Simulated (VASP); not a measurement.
Here is a VASP 6.6.1 calculation.

INCAR

```
SYSTEM = Ga3Cu
  ALGO = Fast
  EDIFF = 1E-7
  ENCUT = 520
  GGA = PE
  ISIF = 2
  ISMEAR = 0
  LASPH = .True.
  LCHARG = .False.
  LREAL = .False.
  LWAVE = .False.
  NBANDS = 33
  NELM = 100
  PREC = Accurate
  SIGMA = 0.1
```

File KPOINTS:

```
k-points
0
Gamma
  6 6 6
  0 0 0
```

Contents of POSCAR:

```
Ga3Cu
1.0
    0.0000000000      3.3606321356      3.3606321356
    3.3606321356      0.0000000000      3.3606321356
    3.3606321356      3.3606321356      0.0000000000
Ga Cu
3 1
Direct
    0.2500000000      0.2500000000      0.2500000000
    0.7500000000      0.7500000000      0.7500000000
    0.5000000000      0.5000000000      0.5000000000
    0.0000000000      0.0000000000      0.0000000000
```

Potentials or basis: VASP PAW PBE potentials, release 64 (Ga_d, Cu).

Command:

```console
$ cat potpaw_PBE.64/Ga_d/POTCAR potpaw_PBE.64/Cu/POTCAR > POTCAR
$ mpirun -np 1 vasp_std > vasp.out
```

Question: Predict the pressure.

Answer: -5.3 GPa.

Question: What does it give for the band gap on the k mesh?

Answer: None (metal or under the smearing width).

The PBE single point behind this (4 atoms in its input) took 39 s (wall time) on one MPI rank of Intel Xeon Platinum 8488C (Sapphire Rapids). The host was shared with other jobs.
